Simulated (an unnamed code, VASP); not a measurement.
## Cross-check of PbF4 between VASP and the unnamed code

Aim: how closely do two programs agree when they are given the same cell, functional and k mesh? The structure shown is the start of the unnamed-code relaxation below; VASP solves that cell, so the two are compared at the walk's first step.

Calculated with the unnamed code; plane waves, with VASP 6.6.1 beside it; PBE.

## 1. The structure

The cell holds 5 atoms: 1 Pb and 4 F. Cell: a = 4.120 Å, b = 5.826 Å, c = 31.447 Å, α = 90.0°, β = 90.0°, γ = 45.0°. Vacuum lies along c. The height across the vacuum is the one that the program set for its solve, not the one typed.

## 2. The unnamed code: relaxation, PBE

The unnamed code runs on its default PAW (the set named soft_2) files.

The two programs are compared at the cell with which this relaxation starts, whose forces are those of its first step.

input.yaml

```yaml
crystal:
  lattice:
    - [4.11952316, 0.0, 0.0]
    - [4.11952316, 4.11952316, 0.0]
    - [0.0, 0.0, 19.75882]
  atoms:
    - { symbol: Pb, position: [0.0, 0.0, 0.5] }
    - { symbol: F, position: [0.5, 0.5, 0.5] }
    - { symbol: F, position: [0.5, 0.0, 0.5] }
    - { symbol: F, position: [0.0, 0.0, 0.59675033] }
    - { symbol: F, position: [0.0, 0.0, 0.40324967] }
  periodic: [true, true, false]
kpoints:
  mp_grid: { grid: [9, 9, 1] }
scf:
  occupations: { method: fermi_dirac, width: 0.05 }
hamiltonian:
  xc: pbe
  pseudopotentials: { kind: paw }
output:
  forces: true
  stress: true
relax:
  f_tol: 0.02
  max_steps: 50
  cell: {}
```

Command:

```bash
$ dft run input.yaml --threads 4 --pin off --max-ram 8192MiB --backend cpu --events-out ev --progress --plain --runs-dir out
```

Numbers of over 12 decimals in the logs are rounded to 6 here.

What it wrote:

```text
Warning: crystal.periodic: the lattice vector that does not repeat stood 0.000° off the slab's normal, 19.759 Å along it as the deck builds it. The run solves the slab on a vector along the normal, 31.447 Å long, with every atom where it was (on the deck's vector they left 15.94 Å outside them, and the widest stretch free of ions among them is 1.91 Å). A fractional position that the run reports is one of the run's ce [...]
crystal.periodic: the lattice vector that does not repeat stood 0.000° off the slab's normal, 19.759 Å along it as the deck builds it. The run solves the slab on a vector along the normal, 31.447 Å long, with every atom where it was (on the deck's vector they left 15.94 Å outside them, and the widest stretch free of ions among them is 1.91 Å). A fractional position that the run reports is one of the run's cell, which [...]
Engine: dft, x86_64-unknown-linux-gnu
Pseudopotentials: kind: paw
Pseudopotential: Pb, paw, valence charge 14, recommended cutoff 420 eV (normal), Pb.paw
Pseudopotential: F, paw, valence charge 7, recommended cutoff 420 eV (normal), F.paw
Functional definition: PBE
  parameter kappa = 0.804
  parameter beta = 0.066725
  exchange = pbe_x(kappa = kappa, mu = beta*pi^2/3)
  correlation = pbe_c(beta = beta)
Crystal: 5 atoms, lattice volume = 533.665 Å³
Basis set: ecut = 420 eV, 10385 PW (Γ), exchange–correlation on 60×80×432 points (8 copies of the dense FFT grid, shifted against one another)
Bands: 26, of which v1, the nominal top of the filled ones, is band 21 counted from 1 (20 counted from 0)
Symmetry: 16 space group operations
Space group: P4/mmm (ITA 123), of the structure as read, at distance tolerance 8.1e-5 Å
k-points: 15 of 81
Non-local potential: Pb, projectors of the file, l = 0: 2, l = 1: 2, l = 2: 2, l = 3: 2
Non-local potential: F, projectors of the file, l = 0: 2, l = 1: 2, l = 2: 1
PAW form: soft (Blöchl's): semilocal exchange-correlation on the pseudo side does not see the compensation charge
PAW one-centre angular grid: Pb, 590 points (default); XC on 64 Gauss nodes
PAW one-centre angular grid: F, 110 points (default); XC on 64 Gauss nodes
Initial density: superposition of atomic densities (neutral atoms: chi_scale 0, normalization atom), corrected by the library's trained network
Initial wavefunctions: pseudopotential atomic-orbital guess
Functional: x = pbe(κ = 0.804, μ = 0.219515), c = pbe(β = 0.066725)
SCF iter   1: F=—  HF=-15137.250605 eV  |F-HF|=—  |Δ(HF+E_count)|=         —  Δρ=1.49e-3  dr2=5.26e-3  ethr=1.77e-3  ⟨swp⟩=11.3  Hψ=2786  notcnv=0
[...]
SCF iter   2: F=—  HF=-15137.860256 eV  |F-HF|=—  |Δ(HF+E_count)|=   5.70e-4  Δρ=7.33e-4  dr2=2.04e-3  ethr=8.29e-6  ⟨swp⟩=2.1  Hψ=699  notcnv=0
SCF iter   3: F=—  HF=-15137.859892 eV  |F-HF|=—  |Δ(HF+E_count)|=   3.64e-4  Δρ=1.74e-4  dr2=2.53e-4  ethr=4.85e-6  ⟨swp⟩=2.0  Hψ=559  notcnv=0
SCF iter   4: F=—  HF=-15137.859907 eV  |F-HF|=—  |Δ(HF+E_count)|=   1.50e-5  Δρ=8.05e-5  dr2=2.89e-5  ethr=6.01e-7  ⟨swp⟩=2.3  Hψ=620  notcnv=0
SCF iter   5: F=—  HF=-15137.859905 eV  |F-HF|=—  |Δ(HF+E_count)|=   1.61e-6  Δρ=2.63e-5  dr2=1.94e-6  ethr=6.89e-8  ⟨swp⟩=2.6  Hψ=688  notcnv=0
SCF iter   6: F=-15137.859906 eV  HF=-15137.859906 eV  |F-HF|=3.50e-8  |Δ(HF+E_count)|=   1.04e-6  Δρ=3.83e-6  dr2=4.53e-8  ethr=1.19e-9  ⟨swp⟩=6.4  Hψ=1751  notcnv=0
SCF 6 converged in 6 iterations: F = -15137.859906 eV  dr2 = 4.53e-8
relax step   6: F+E_penalty+E_count = -15137.85990627 eV  Δ(F+E_penalty+E_count) = -4.533e-3 eV  max|allowed force component| = 6.183e-3 eV/Å  Δτ_max = 0.0005 Å  P = +0.204 N/m  Ω = 601.984 Å³  energy of the carried Pulay correction = -5.252e-3 eV  fix = [c, alpha, beta]  reactions: c +0.000 N/m  (6 SCF iters, dr2 threshold 5.00e-7 eV, accepted)
[...]
relax step   7: F+E_penalty+E_count = -15137.85840606 eV  Δ(F+E_penalty+E_count) = +1.500e-3 eV  max|allowed force component| = 2.172e-2 eV/Å  Δτ_max = 0.0018 Å  P = -0.026 N/m  Ω = 605.144 Å³  energy of the carried Pulay correction = -7.277e-3 eV  fix = [c, alpha, beta]  reactions: c -0.000 N/m  (6 SCF iters, dr2 threshold 5.44e-8 eV, accepted)
[...]
relax step   8: F+E_penalty+E_count = -15137.85870133 eV  Δ(F+E_penalty+E_count) = -2.953e-4 eV  max|allowed force component| = 6.356e-4 eV/Å  Δτ_max = 0.0011 Å  P = +0.000 N/m  Ω = 604.747 Å³  energy of the carried Pulay correction = -7.017e-3 eV  fix = [c, alpha, beta]  reactions: c +0.000 N/m  (5 SCF iters, dr2 threshold 2.95e-8 eV, accepted)
[...]
relax step   9: F+E_penalty+E_count = -15137.86614011 eV  Δ(F+E_penalty+E_count) = -7.439e-3 eV  max|allowed force component| = 1.473e-3 eV/Å  Δτ_max = 0.0000 Å  P = +0.040 N/m  Ω = 604.747 Å³  fix = [c, alpha, beta]  reactions: c +0.000 N/m  stress off target by 4.01e-2 N/m on what of the cell is left free  SCF on the basis re-selected at this cell (its energy is not comparable with the rows above)  (8 SCF iters)
basis re-selected at this cell: Δ(F+E_penalty+E_count) = -7.439e-3 eV, ΔP = +0.040 N/m vs the last step (what re-selecting the basis moved, of the pressure what is left beyond the Pulay correction that the steps carried, after the strain that the cell walked since its last selection, with what the two solves' SCF thresholds leave and, on support functions, any second-order correction that the steps lacked; it is no m [...]
SCF converged after 8 iterations
Free energy (F): -15137.866140 eV
Harris-Foulkes:  -15137.866140 eV  (|F-HF|=7.37e-10)
Internal energy: -15137.866140 eV  (E = F + TS)
E sigma→0 (E₀):  -15137.866140 eV
Fermi energy:    -9.124147 eV
--- Per-component energies (eV) ---
  E_band       = -771.734285
  E_kinetic    = 1110.605411
  E_local      = -58350.816280  (includes V_loc(G=0)·N_el)
  E_nonlocal   = 649.476904
  E_hartree    = 28484.462174
  E_xc         = -531.775505
  E_vxc        = -531.632770  (∫ρ·V_xc dr)
  E_paw        = -11219.910870  (= ΣΔE_a)
  E_vpaw       = -618.300057  (= ΣTr[D̂ρ^β])
  E_aug_tail   = 0.008178  (compensation charges beyond the density's cutoff)
  E_ewald      = 24720.083848
  E_smearing   = -0.000000  (= −TS)
  E_closure    = -0.000000  (closes the sum)
  Σ components = -15137.866140   (vs F -15137.866140, Δ=0.00e0)
--- Forces (eV/Å), atoms counted from 1 ---
  atom   1  Pb     0.00000000    -0.00000000     0.00000000
  atom   2  F      0.00000000     0.00000000     0.00000000
  atom   3  F     -0.00000000     0.00000000     0.00000000
  atom   4  F     -0.00000000     0.00000000     0.00147350
  atom   5  F     -0.00000000     0.00000000    -0.00147350
  max |Σ_I F_I| component: 1.23e-28 eV/Å
--- 2D stress c σ (N/m, compression-positive) ---
        0.040057       0.000000       0.000000
        0.000000       0.040057       0.000000
        0.000000       0.000000       0.000000
  P = ½ c Tr σ = 0.0401 N/m
--- Relaxed structure (7 steps of the walk, 7 accepted, 2 SCFs on fresh bases) ---
  F+E_penalty+E_count = -15137.86614011 eV   max|allowed force component| = 1.473e-3 eV/Å   (the final SCF, on the basis selected at the relaxed cell)
  cell:  # Å, volume = 604.7466 Å³
    - [4.385300, 0, 0.0]
    - [4.385300, 4.385300, 0.0]
    - [0.0, 0.0, 31.446689]
  atoms:
    - { symbol: Pb, position: [0, 0, 0.314164] }
    - { symbol: F, position: [0.500000, 0.500000, 0.314164] }
    - { symbol: F, position: [0.500000, 0, 0.314164] }
    - { symbol: F, position: [0, 0, 0.377122] }
    - { symbol: F, position: [0, 0, 0.251206] }
```

The job ended after 23 s (4 threads of Intel Xeon Platinum 8488C (Sapphire Rapids), shared host; peak memory 1.1 GiB).

The column dr2 measures how far the density is from self-consistency, as an energy; F and HF (Harris–Foulkes) agree once it is small.

## 3. VASP: single point, PBE, start cell

The same cell, functional, mesh and smearing now go to VASP, with its own data sets.

Lines of VASP's logs that name or quote its potential files are left out.

INCAR

```
SYSTEM = PbF4
PREC = Accurate
ENCUT = 520
EDIFF = 1E-06
NELM = 120
ISMEAR = -1
SIGMA = 0.05
LREAL = .FALSE.
ALGO = Normal
GGA = PE
NBANDS = 27
LORBIT = 11
LWAVE = .FALSE.
LCHARG = .FALSE.
ISIF = 2
LDIPOL = .TRUE.
IDIPOL = 3
DIPOL = 0.5 0.5 0.314
LVHAR = .TRUE.
LASPH = .TRUE.
GGA_COMPAT = .FALSE.
EFERMI = MIDGAP
NELMDL = -8
KPAR = 2
```

POSCAR

```
PbF4
1.0
    4.1195230000      0.0000000000      0.0000000000
    4.1195230000      4.1195230000      0.0000000000
    0.0000000000      0.0000000000     31.4466890000
Pb F
1 4
Direct
    0.0000000000      0.0000000000      0.3141637582
    0.5000000000      0.5000000000      0.3141637582
    0.5000000000      0.0000000000      0.3141637582
    0.0000000000      0.0000000000      0.3749546414
    0.0000000000      0.0000000000      0.2533728749
```

KPOINTS

```
Automatic mesh
0
Gamma
9 9 1
0 0 0
```

PAW data sets: Pb_d and F (PBE family, release 64).

Command:

```bash
$ mpirun -np 2 vasp_std
```

What it wrote:

```text
[banner, memory and clock lines left out]
running    2 mpi-ranks, on    1 nodes
 distrk:  each k-point on    1 cores,    2 groups
 distr:  one band on    1 cores,    1 groups

 POSCAR found type information on POSCAR PbF
 POSCAR found :  2 types and       5 ions
 LDA part: xc-table for (Slater+PW92), standard interpolation
 POSCAR, INCAR and KPOINTS ok, starting setup
 FFT: planning ... GRIDC
 FFT: planning ... GRID_SOFT
 FFT: planning ... GRID
 WAVECAR not read
 entering main loop
       N       E                     dE             d eps       ncg     rms          rms(c)
DAV:   1     0.489501456378E+03    0.48950E+03   -0.16428E+04   962   0.114E+03
DAV:   2     0.676567437379E+02   -0.42184E+03   -0.41090E+03  1162   0.317E+02
DAV:   3    -0.194811463841E+02   -0.87138E+02   -0.86901E+02   943   0.166E+02
DAV:   4    -0.223236961460E+02   -0.28425E+01   -0.28353E+01  1088   0.433E+01
DAV:   5    -0.223806404989E+02   -0.56944E-01   -0.56927E-01   968   0.498E+00
DAV:   6    -0.223831077722E+02   -0.24673E-02   -0.24672E-02  1195   0.113E+00
DAV:   7    -0.223831418224E+02   -0.34050E-04   -0.34050E-04   970   0.991E-02
DAV:   8    -0.223831436183E+02   -0.17959E-05   -0.17958E-05   872   0.212E-02    0.104E+01
DAV:   9    -0.193461327971E+02    0.30370E+01   -0.12877E+01  1159   0.427E+01    0.380E+00
DAV:  10    -0.192991435763E+02    0.46989E-01   -0.62212E-01   864   0.584E+00    0.232E+00
DAV:  11    -0.192549449530E+02    0.44199E-01   -0.12520E-01  1101   0.356E+00    0.379E-01
DAV:  12    -0.192553468704E+02   -0.40192E-03   -0.11056E-02  1231   0.112E+00    0.160E-01
DAV:  13    -0.192569812981E+02   -0.16344E-02   -0.26771E-03  1178   0.434E-01    0.832E-02
DAV:  14    -0.192570956106E+02   -0.11431E-03   -0.47768E-04  1245   0.183E-01    0.341E-02
DAV:  15    -0.192573681231E+02   -0.27251E-03   -0.42379E-04   911   0.158E-01    0.330E-02
DAV:  16    -0.192577913338E+02   -0.42321E-03   -0.33398E-04  1058   0.131E-01    0.117E-02
DAV:  17    -0.192579889321E+02   -0.19760E-03   -0.73985E-05  1099   0.462E-02    0.800E-03
DAV:  18    -0.192580595952E+02   -0.70663E-04   -0.14564E-05   983   0.215E-02    0.351E-03
DAV:  19    -0.192581327361E+02   -0.73141E-04   -0.33832E-06   822   0.128E-02    0.160E-03
DAV:  20    -0.192581592269E+02   -0.26491E-04   -0.67319E-07   749   0.678E-03    0.870E-04
DAV:  21    -0.192581778088E+02   -0.18582E-04   -0.45022E-07   619   0.325E-03    0.448E-04
DAV:  22    -0.192581831883E+02   -0.53795E-05   -0.11777E-07   687   0.192E-03    0.205E-04
DAV:  23    -0.192581859950E+02   -0.28066E-05   -0.49442E-08   690   0.145E-03    0.205E-04
DAV:  24    -0.192581865503E+02   -0.55534E-06   -0.13112E-08   720   0.112E-03
   1 F= -.19258187E+02 E0= -.19258187E+02  d E =-.158930E-15
```

From OUTCAR (step 3):

```text
ion  position               nearest neighbor table
   1  0.000  0.000  0.314-   4 1.91   5 1.91   3 2.06   2 2.06   2 2.06   3 2.06
   2  0.500  0.500  0.314-   1 2.06   1 2.06
   3  0.500  0.000  0.314-   1 2.06   1 2.06
   4  0.000  0.000  0.375-   1 1.91
   5  0.000  0.000  0.253-   1 1.91

  LATTYP: Found a simple tetragonal cell.
 ALAT       =     4.1195230000
 C/A-ratio  =     7.6335752950

 Subroutine GETGRP returns: Found 16 space group operations
 (whereof  8 operations were pure point group operations)

The static configuration has the point symmetry C_4v.
 The point group associated with its full space group is D_4h.

 Found     15 irreducible k-points:

   k-points           NKPTS =     15   k-points in BZ     NKDIM =     15   number of bands    NBANDS=     27

   dimension x,y,z NGX =    32 NGY =   48 NGZ =  240
   dimension x,y,z NGXF=    64 NGYF=   96 NGZF=  480

   ENCUT  =  520.0 eV  38.22 Ry    6.18 a.u.   7.66 10.83 58.47*2*pi/ulx,y,z

   NELECT =      42.0000    total number of electrons

 k-points in reciprocal lattice and weights: Automatic mesh
   0.00000000  0.00000000  0.00000000       0.012
   0.11111111  0.00000000  0.00000000       0.049
   0.22222222  0.00000000  0.00000000       0.049
   0.33333333  0.00000000  0.00000000       0.049
   0.44444444  0.00000000  0.00000000       0.049
   0.00000000  0.11111111  0.00000000       0.049
   0.22222222  0.11111111  0.00000000       0.099
   0.33333333  0.11111111  0.00000000       0.099
   0.44444444  0.11111111  0.00000000       0.099
[...]
0.44444444  0.33333333  0.00000000       0.099
   0.00000000  0.44444444  0.00000000       0.049

 dipolmoment           0.000000      0.000000     -0.000004 electrons x Angstroem

 average (electrostatic) potential at core
       1-103.3265       2 -86.4324       3 -86.4324       4 -85.2291       5 -85.2291

 E-fermi :  -7.4251

 k-point     1 :       0.0000    0.0000    0.0000
  band No.  band energies     occupation
    ...
     17     -10.6062      2.00000
     18      -9.5754      2.00000
     19      -9.5754      2.00000
     20      -9.3676      2.00000
     21      -9.3676      2.00000
     22      -5.6733      0.00000
     23       0.1583      0.00000
     24       0.2625      0.00000
     25       1.2837      0.00000
     26       1.4931      0.00000
    ...

 k-point     2 :       0.1111    0.0000    0.0000
  band No.  band energies     occupation
    ...
     17     -10.6281      2.00000
     18      -9.5923      2.00000
     19      -9.5867      2.00000
     20      -9.3601      2.00000
     21      -9.3577      2.00000
     22      -5.4493      0.00000
     23       0.3583      0.00000
     24       0.4573      0.00000
     25       1.4963      0.00000
     26       1.7078      0.00000
    ...

 k-point     3 :       0.2222    0.0000    0.0000
  band No.  band energies     occupation
    ...
     17     -10.4111      2.00000
     18      -9.6396      2.00000
     19      -9.5844      2.00000
     20      -9.3385      2.00000
     21      -9.3328      2.00000
     22      -4.7671      0.00000
     23       0.9020      0.00000
     24       0.9298      0.00000
     25       2.0324      0.00000
     26       2.2308      0.00000
    ...

  Total        8.4904803      8.4904803      7.6219835      0.0000000      0.0000000     -0.0000000
  in kB       25.4902476     25.4902476     22.8828333      0.0000000      0.0000000     -0.0000000
  external PRESSURE =      24.6211095 kB  Pullay stress =       0.0000000 kB

  energy-cutoff  :      520.00
  volume of cell :      533.67
      direct lattice vectors                 reciprocal lattice vectors
     4.119523000  0.000000000  0.000000000     0.242746551 -0.242746551  0.000000000
     4.119523000  4.119523000  0.000000000     0.000000000  0.242746551  0.000000000
     0.000000000  0.000000000 31.446689000     0.000000000  0.000000000  0.031799850

 POSITION                                       TOTAL-FORCE (eV/Angst)
 -----------------------------------------------------------------------------------
      0.00000      0.00000      9.87941         0.000000      0.000000     -0.000000
      4.11952      2.05976      9.87941        -0.000000     -0.000000     -0.000000
      2.05976      0.00000      9.87941         0.000000      0.000000     -0.000000
      0.00000      0.00000     11.79108        -0.000000     -0.000000      2.043059
      0.00000      0.00000      7.96774         0.000000     -0.000000     -2.043059
 -----------------------------------------------------------------------------------
    total drift:                               -0.000000      0.000001     -0.000474

  FREE ENERGIE OF THE ION-ELECTRON SYSTEM (eV)
  ---------------------------------------------------
  free  energy   TOTEN  =       -19.2581865503 eV

  energy  without entropy=      -19.2581865503  energy(sigma->0) =      -19.25818655

 vacuum level on the upper side and lower side of the slab         1.308         1.308

 total charge
# of ion       s       p       d       tot
------------------------------------------
    1        0.980   0.855  10.145  11.979
    2        1.745   4.386   0.000   6.131
    3        1.745   4.386   0.000   6.131
    4        1.752   4.301   0.000   6.053
    5        1.752   4.301   0.000   6.053
--------------------------------------------------
tot          7.973  18.229  10.145  36.347

[... 3 further parts left out ...]
```

## 4. Differences

Known differences besides the potentials themselves: the unnamed code cuts the interaction across the vacuum, VASP repeats the sheet with a dipole correction (LDIPOL); the cutoff is 420 eV in the unnamed code and 520 eV in VASP. Total energies have different zeros and are not compared.

Forces (eV/Å; atoms numbered as in POSCAR):

| atom | unnamed code x, y, z | VASP x, y, z |
| --- | --- | --- |
| Pb1 | 0.000, 0.000, 0.000 | 0.000, 0.000, 0.000 |
| F2 | 0.000, 0.000, 0.000 | 0.000, 0.000, 0.000 |
| F3 | 0.000, 0.000, 0.000 | 0.000, 0.000, 0.000 |
| F4 | 0.000, 0.000, 1.906 | 0.000, 0.000, 2.043 |
| F5 | 0.000, 0.000, -1.906 | 0.000, 0.000, -2.043 |

The forces differ by 50 meV/Å r.m.s., which is 6.7 % of the r.m.s. force of 0.746 eV/Å (both taken over all components). Where the cell holds vacuum, a pressure given here is an average over it and none of the material.

## 5. Results

| Quantity | Value |
| --- | --- |
| r.m.s. force difference (single point, PBE, start cell) | 6.7 % of the r.m.s. force |

In words: The r.m.s. force difference is 6.7 % of the r.m.s. force (single point, PBE, start cell), beyond the 3 % picked in this series as the mark of a large difference. What causes the difference of the single point, PBE, start cell pair stays open here. Such differences can come from data sets, numerical settings and the points named under the comparisons, not from the functional's error against experiment.

[Lines on the potential files, build, host, timing and source positions are cut from VASP's logs without a mark.]

[Logs are printed without paths, hosts, clocks, repeated set-up lines and the standing remarks that a program may print on its own settings, such as how far it seeks lower states.]

[Hosts, paths, dates, database ids (printed as entryN), source tags and the programs' standing remarks are cut or masked in the printed files.]

[VASP runs that did not converge can be left out without a line of their own.]
